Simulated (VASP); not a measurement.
# BaTiO3 in VASP: single point with PBEsol

Aim: the single point of BaTiO3 with PBEsol.

Program: VASP 6.6.1. These are calculated values, not measurements. Logs are shortened: lines on timing, memory, paths and dates and some standing lists are left out, and cuts for length are marked.

## (1) The cell of the first run

The cell holds a slab with vacuum, 30 atoms: a = 6.934 Å, b = 8.036 Å, c = 18.051 Å, α = 90.00°, β = 90.00°, γ = 125.29°.

## (2) Single point, PBEsol

File INCAR:

```
SYSTEM = BaTiO3
PREC = Accurate
ENCUT = 520
EDIFF = 1E-7
ISMEAR = -1
SIGMA = 0.02
LREAL = Auto
LASPH = .True.
NELM = 100
ALGO = Normal
ISIF = 2
LWAVE = .False.
LCHARG = .True.
GGA = PS
LELF = .True.
LVHAR = .True.
NBANDS = 141
```

File KPOINTS:

```
regular mesh
0
Gamma
  2 2 1
  0 0 0
```

File POSCAR:

```
BaTiO3
1.0
    6.9337020000      0.0000000000      0.0000000000
   -4.6428310000      6.5586310000      0.0000000000
    0.0000000000      0.0000000000     18.0507260000
Ba Ti O
6 6 18
Direct
    0.0000000000      0.0000000000      0.0553994338
    1.0000003645      0.4999976367      0.0553994338
    0.4956428719      0.2448376803      0.2278301715
    0.4890796433      0.7301218806      0.2324837239
    0.9692911694      0.4764713856      0.4104931846
    1.0349131505      1.0307029013      0.3976238961
    0.4937457361      0.9906640578      0.0573439539
    0.4937450831      0.4906664211      0.0573439539
    0.9859691523      0.2443802678      0.2222791482
    1.0013504471      0.7491045006      0.2328936797
    0.5220037757      0.5139792130      0.3876242983
    0.4798101190      0.9762708102      0.3876409182
    0.7543393573      0.1331222934      0.1318007929
    0.4973511006      0.7527485538      0.0562193454
    0.2520956520      0.8730785434      0.1324988258
    0.7543400103      0.6331199301      0.1318007929
    0.4973504476      0.2527509171      0.0562193454
    0.2520847895      0.3730656596      0.1324988258
    0.2090799167      0.3409553000      0.2920713549
    0.9876673286     -0.0113743249      0.2056759379
    0.7548792909      0.1382148195      0.2856284008
    0.2589981509      0.8856268938      0.2898941572
    0.9898754180      0.5055323283      0.1958369985
    0.7479765686      0.6234227844      0.2906032699
    0.7775702145      0.6576677358      0.4420708619
    0.5092825959      0.2539859309      0.3729157487
    0.2710159354      0.4005409056      0.4485138160
    0.7504727102      0.1163200064      0.4374062295
    0.4644301138      0.7184883553      0.3636363435
    0.2493838440      0.8755333240      0.4512394682
```

Potentials or basis: VASP PAW PBE potentials, release 64 (Ba_sv, Ti_sv, O).

Started as:

```
$ cat potpaw_PBE.64/Ba_sv/POTCAR potpaw_PBE.64/Ti_sv/POTCAR potpaw_PBE.64/O/POTCAR > POTCAR
$ mpirun -np 1 vasp_std > vasp.out
```

OUTCAR:

```text
SYSTEM = BaTiO3
   PREC = Accurate
   ENCUT = 520
   EDIFF = 1E-7
   ISMEAR = -1
   LREAL = Auto
   LASPH = .True.
   NELM = 100
   ISIF = 2
   GGA = PS

 ion  position               nearest neighbor table
   1  0.000  0.000  0.055-  20 2.71  16 2.77  17 2.81  18 2.81  13 2.84  15 2.84  14 2.84   8 3.42
                             7 3.47   7 3.47   8 3.53   9 3.63  10 3.79   2 4.02   2 4.02   3 4.19
   2  0.000  0.500  0.055-  23 2.54  13 2.77  14 2.81  15 2.82  16 2.84  18 2.84  17 2.84   7 3.42
                             8 3.47   8 3.47   7 3.53   9 3.62  10 3.77   1 4.02   1 4.02   3 4.22
   3  0.496  0.245  0.228-  22 2.61  21 2.61  26 2.62  24 2.73  19 2.77  23 2.86  20 2.90  18 2.98
                            13 2.98  15 2.98  16 3.08  17 3.10   9 3.40  10 3.44  10 3.51   9 3.53
   4  0.489  0.730  0.232-  29 2.37  24 2.61  22 2.74  19 2.77  21 2.84  20 2.86  23 2.91  18 2.96
                            16 2.99  15 3.08  14 3.19  13 3.21  11 3.37   9 3.42  12 3.45  10 3.47
   5  0.969  0.476  0.410-  28 2.42  25 2.54  27 2.59  26 2.69  30 2.72  29 2.93  21 3.16  24 3.24
                            19 3.26  11 3.31  12 3.48  12 3.52  11 3.69  10 3.82   6 3.87   6 4.21
   6  0.035  0.031  0.398-  28 2.54  25 2.58  27 2.59  30 2.62  26 2.72  19 2.80  22 3.11  21 3.25
                            29 3.29  24 3.30  12 3.36  11 3.37  11 3.59  12 3.62  10 3.66   9 3.71
   7  0.494  0.991  0.057-  15 1.93  14 1.93  13 2.00  17 2.09   2 3.42   1 3.47   1 3.47   2 3.53
                             3 3.69   4 3.78
   8  0.494  0.491  0.057-  17 1.93  18 1.93  16 2.00  14 2.09   1 3.42   2 3.47   2 3.47   1 3.53
                             3 3.66   4 3.71
   9  0.986  0.244  0.222-  21 1.74  19 1.79  20 2.08  13 2.09  23 2.14  18 2.21   3 3.40   4 3.42
                             3 3.53   4 3.54   2 3.62   1 3.63   6 3.71
  10  0.001  0.749  0.233-  24 1.77  22 1.79  23 2.03  20 2.04  16 2.30  15 2.30   3 3.44   4 3.47
                             4 3.47   3 3.51   6 3.66   2 3.77   1 3.79   5 3.82
  11  0.522  0.514  0.388-  25 1.75  27 1.80  29 1.95  26 2.06  24 2.17   5 3.31   6 3.37   4 3.37
                             3 3.55   6 3.59   5 3.69
  12  0.480  0.976  0.388-  30 1.74  28 1.78  29 2.06  26 2.14  22 2.17  21 2.42   6 3.36   4 3.45
                             5 3.48   5 3.52   3 3.57   6 3.62
  13  0.754  0.133  0.132-   7 2.00   9 2.09   2 2.77   1 2.84   3 2.98   4 3.21
  14  0.497  0.753  0.056-   7 1.93   8 2.09   2 2.81   1 2.84   4 3.19
  15  0.252  0.873  0.132-   7 1.93  10 2.30   2 2.82   1 2.84   3 2.98   4 3.08
  16  0.754  0.633  0.132-   8 2.00  10 2.30   1 2.77   2 2.84   4 2.99   3 3.08
  17  0.497  0.253  0.056-   8 1.93   7 2.09   1 2.81   2 2.84   3 3.10
  18  0.252  0.373  0.132-   8 1.93   9 2.21   1 2.81   2 2.84   4 2.96   3 2.98
  19  0.209  0.341  0.292-   9 1.79   3 2.77   4 2.77   6 2.80   5 3.26
  20  0.988  0.989  0.206-  10 2.04   9 2.08   1 2.71   4 2.86   3 2.90
  21  0.755  0.138  0.286-   9 1.74  12 2.42   3 2.61   4 2.84   5 3.16   6 3.25
  22  0.259  0.886  0.290-  10 1.79  12 2.17   3 2.61   4 2.74   6 3.11
  23  0.990  0.506  0.196-  10 2.03   9 2.14   2 2.54   3 2.86   4 2.91
  24  0.748  0.623  0.291-  10 1.77  11 2.17   4 2.61   3 2.73   5 3.24   6 3.30
  25  0.778  0.658  0.442-  11 1.75   5 2.54   6 2.58
  26  0.509  0.254  0.373-  11 2.06  12 2.14   3 2.62   5 2.69   6 2.72
  27  0.271  0.401  0.449-  11 1.80   5 2.59   6 2.59
  28  0.750  0.116  0.437-  12 1.78   5 2.42   6 2.54
  29  0.464  0.718  0.364-  11 1.95  12 2.06   4 2.37   5 2.93   6 3.29
  30  0.249  0.876  0.451-  12 1.74   6 2.62   5 2.72

  LATTYP: Found a simple monoclinic cell.
 ALAT       =     6.9337020000
 B/A-ratio  =     2.6033316690
 C/A-ratio  =     1.0019482046
 COS(beta)  =    -0.3297540899

  Lattice vectors:

 A1 = (   6.9337020000,   0.0000000000,   0.0000000000)
 A2 = (   0.0000000000,   0.0000000000,  18.0507260000)
 A3 = (  -2.2908710000,  -6.5586310000,   0.0000000000)

Analysis of symmetry for initial positions (statically):
=====================================================================
 Subroutine PRICEL returns:
 Original cell was already a primitive cell.

 Routine SETGRP: Setting up the symmetry group for a
 simple monoclinic supercell.

 Subroutine GETGRP returns: Found  1 space group operations
 (whereof  1 operations were pure point group operations)
 out of a pool of  4 trial point group operations.

The static configuration has the point symmetry C_1 .

Analysis of symmetry for dynamics (positions and initial velocities):
=====================================================================
 Subroutine PRICEL returns:
 Original cell was already a primitive cell.

 Routine SETGRP: Setting up the symmetry group for a
 simple monoclinic supercell.

[... 92 lines left out ...]

Automatic generation of k-mesh.
 Grid dimensions read from file:
 generate k-points for:    2    2    1

 Generating k-lattice:

  Cartesian coordinates                     Fractional coordinates (reciprocal lattice)
     0.072111550  0.051047504  0.000000000     0.500000000 -0.000000000  0.000000000
     0.000000000  0.076235422  0.000000000     0.000000000  0.500000000  0.000000000
     0.000000000  0.000000000  0.055399434     0.000000000  0.000000000  1.000000000

  Length of vectors
     0.088351136  0.076235422  0.055399434

  Shift w.r.t. Gamma in fractional coordinates (k-lattice)
     0.000000000  0.000000000  0.000000000

 Subroutine IBZKPT returns following result:
 ===========================================

 Found      4 irreducible k-points:

 Following reciprocal coordinates:
            Coordinates               Weight
  0.000000  0.000000  0.000000      1.000000
  0.500000  0.000000  0.000000      1.000000
  0.000000  0.500000  0.000000      1.000000
  0.500000  0.500000  0.000000      1.000000
   k-points           NKPTS =      4   k-points in BZ     NKDIM =      4   number of bands    NBANDS=    141
   number of dos      NEDOS =    301   number of ions     NIONS =     30
   total plane-waves  NPLWV = 453600
   dimension x,y,z NGX =    54 NGY =   60 NGZ =  140
   dimension x,y,z NGXF=   108 NGYF=  120 NGZF=  280
   ions per type =               6   6  18
   NGX,Y,Z   is equivalent  to a cutoff of  12.95, 12.41, 12.89 a.u.
   NGXF,Y,Z  is equivalent  to a cutoff of  25.89, 24.83, 25.79 a.u.
 SYSTEM =  BaTiO3
   PREC   = accura    normal or accurate (medium, high low for compatibility)
   ISTART =      0    job   : 0-new  1-cont  2-samecut
   ICHARG =      2    charge: 1-file 2-atom 10-const
   ISPIN  =      1    spin polarized calculation?
   LNONCOLLINEAR =      F non collinear calculations
   LSORBIT =      F    spin-orbit coupling
   LASPH  =      T    aspherical Exc in radial PAW
   ENCUT  =  520.0 eV  38.22 Ry    6.18 a.u.  12.89 14.94 33.56*2*pi/ulx,y,z
   NELM   =    100;   NELMIN=  2; NELMDL= -5     # of ELM steps
   EDIFF  = 0.1E-06   stopping-criterion for ELM
   LREAL  =      T    real-space projection
   EDIFFG = 0.1E-05   stopping-criterion for IOM
   NSW    =      0    number of steps for IOM
   IBRION =     -1    ionic relax: 0-MD 1-quasi-New 2-CG
   NFREE  =      0    steps in history (QN), initial steepest desc. (CG)
   ISIF   =      2    stress and relaxation
   ISYM   =      2    0-nonsym 1-usesym 2-fastsym
   POTIM  = 0.5000    time-step for ionic-motion
   TEBEG  =    0.0;   TEEND  =   0.0 temperature during run
   PSTRESS=    0.0 pullay stress
   NELECT =     240.0000    total number of electrons
   NUPDOWN=      -1.0000    fix difference up-down
   EMIN   =  10.00;   EMAX   =-10.00  energy-range for DOS
   EFERMI =   0.00;   METHOD = LEGACY
   ISMEAR =    -1;   SIGMA  =   0.02  broadening in eV -4-tet -1-fermi 0-gaus
   EFERMI_NEDOS =   21; number of points for ismear=-14 and -15
   IALGO  =     38    algorithm
   IMIX   =      4    mixing-type and parameters
     AMIX     =   0.40;   BMIX     =  1.00
     AMIX_MAG =   1.60;   BMIX_MAG =  1.00
  volume/ion in A,a.u.               =      27.36       184.65
  Fermi-wavevector in a.u.,A,eV,Ry     =   1.086561  2.053303 16.063248  1.180615
  Thomas-Fermi vector in A             =   2.222701
   LORBIT       =      0    0 simple, 1 ext, 2 COOP (PROOUT), +10 PAW based schemes
   GGA     = PS    functional components
   LHFCALC =     F    Hartree Fock is set to
   AEXX    =    0.0000 exact exchange contribution
   IVDW    =     0    specifies the selected vdW correction
   LEPSILON=     F    determine dielectric tensor
   LRPA    =     F    only Hartree local field effects (RPA)
 non-spin polarized calculation
  energy-cutoff  :      520.00
  volume of cell :      820.87
 maximum number of plane-waves:     22128
 NGX is ok and might be reduce to    54
   NGX = 25   NGY = 29   NGZ = 67

 number of electron     240.0000013 magnetization

 Free energy of the ion-electron system (eV)
  ---------------------------------------------------
  ext. energy  EPLUGINS =         0.00000000
  ---------------------------------------------------
  free energy    TOTEN  =      -236.19196106 eV

  energy without entropy =     -236.14528514  energy(sigma->0) =     -236.16862310

 E-fermi :  -0.1317     XC(G=0):  -6.3941

 val. band max:       -0.1346606798   @ k =   0.0000   0.5000   0.0000
 cond. band min:      -0.1305075864   @ k =   0.5000   0.5000   0.0000
 fundamental gap:      0.0041530934
 Fermi energy:        -0.1316618446

 k-point     1 :       0.0000    0.0000    0.0000
  band No.  band energies     occupation
      1     -58.5666      2.00000
      2     -58.5639      2.00000
      3     -56.6589      2.00000
      4     -56.3514      2.00000
      5     -55.2603      2.00000
      6     -55.2185      2.00000
[... 529 lines left out ...]
    131       2.4388      0.00000
    132       2.4964      0.00000
 [bands above 132 left out]

------------------------ aborting loop because EDIFF is reached ----------------------------------------

  FORCE on cell =-STRESS in cart. coord.  units (eV):
  Direction    XX          YY          ZZ          XY          YZ          ZX
  --------------------------------------------------------------------------------------
  -------------------------------------------------------------------------------------
  Total        2.7001430     -3.8285319    -13.4510809      6.7662956     -1.9165525      0.9656063
  in kB        5.2701661     -7.4725669    -26.2539541     13.2065234     -3.7407462      1.8846799
  external PRESSURE =      -9.4854517 kB  Pullay stress =       0.0000000 kB

 VOLUME and BASIS-vectors are now :
 -----------------------------------------------------------------------------
  energy-cutoff  :      520.00
  volume of cell :      820.87
      direct lattice vectors                 reciprocal lattice vectors
     6.933702000  0.000000000  0.000000000     0.144223100  0.102095008  0.000000000
    -4.642831000  6.558631000  0.000000000     0.000000000  0.152470843  0.000000000
     0.000000000  0.000000000 18.050726000     0.000000000  0.000000000  0.055399434

 POSITION                                       TOTAL-FORCE (eV/Angst)
 -----------------------------------------------------------------------------------
      0.00000      0.00000      1.00000        -0.088929     -0.282128      2.328092
     -2.32140      3.27930      1.00000        -0.214426      0.021100      2.045463
      2.29990      1.60580      4.11250        -0.246706      0.298690     -0.105000
      0.00130      4.78860      4.19650        -0.183187      0.498157     -1.358330
      4.50860      3.12500      7.40970         0.685960      0.783222     -0.010129
      0.09953      0.20137      7.17740        -0.221936     -0.292864      0.296745
[... 22 lines left out ...]
     -0.11560      4.71230      6.56390        -0.304685      1.187292      0.676884
     -2.33580      5.74230      8.14520         0.548405      0.128875     -0.087505
 -----------------------------------------------------------------------------------
    total drift:                                0.025914      0.049322     -0.005343

  FREE ENERGIE OF THE ION-ELECTRON SYSTEM (eV)
  ---------------------------------------------------
  free  energy   TOTEN  =      -236.1919610562 eV

  energy  without entropy=     -236.1452851382  energy(sigma->0) =     -236.16862310
```

It took 1.6 h on 1 thread of Intel Xeon 8259CL, shared host; peak memory 1.1 GiB.

Results:

* Free energy: -236.1920 eV
* Largest force: 7.155 eV/Å
* Band gap on the k mesh: zero (filled and empty bands touch)

Forces in eV/Å, atoms in the order of the input:
```
Ba  -0.089 -0.282  2.328
Ba  -0.214  0.021  2.045
Ba  -0.247  0.299 -0.105
Ba  -0.183  0.498 -1.358
Ba   0.686  0.783 -0.010
Ba  -0.222 -0.293  0.297
Ti  -0.135 -0.132  7.141
Ti   0.360  0.381  7.136
Ti   0.640 -0.096  1.165
Ti  -0.446  0.162 -1.407
Ti  -0.583 -0.555  0.597
Ti   0.318  0.477  0.162
O   -1.193 -1.217 -3.885
O    0.019  0.086 -2.116
O    1.254  1.268 -3.688
O   -1.526 -1.182 -3.825
O    0.005  0.017 -2.058
O    1.137  0.898 -3.530
O    0.493  0.770 -0.789
O    0.245 -0.061 -0.347
O   -0.523 -0.822 -0.076
O   -0.338 -0.690  0.086
O    0.446  0.031  0.700
O    0.424 -0.085  0.003
O   -0.567 -0.508  0.281
O   -0.326  0.128 -0.111
O    0.511 -0.120  0.257
O   -0.191 -1.092  0.519
O   -0.305  1.187  0.677
O    0.548  0.129 -0.088
```

Levels at points of the mesh, in eV from the Fermi level:
| k point | band 117 | band 118 | band 119 | band 120 | band 121 | band 122 | band 123 | band 124 |
| --- | --- | --- | --- | --- | --- | --- | --- | --- |
| (0.00, 0.00, 0.00) | -0.31 | -0.16 | -0.05 | -0.03 | 0.05 | 0.17 | 0.19 | 0.41 |
| (0.50, 0.00, 0.00) | -0.53 | -0.30 | -0.24 | -0.12 | 0.08 | 0.16 | 0.22 | 0.33 |
| (0.00, 0.50, 0.00) | -0.35 | -0.29 | -0.04 | 0.00 | 0.04 | 0.05 | 0.23 | 0.25 |
| (0.50, 0.50, 0.00) | -0.39 | -0.22 | -0.09 | -0.03 | 0.00 | 0.01 | 0.22 | 0.24 |

Caveat: the k points lie up to 0.48 Å⁻¹ apart; the atoms stand as in a frame of molecular dynamics; there is no dipole correction, which matters where the two faces differ; the PAW data sets were made with another functional, which shifts forces and pressure a little; spin-orbit coupling is left out, which moves the levels of the heavy elements.
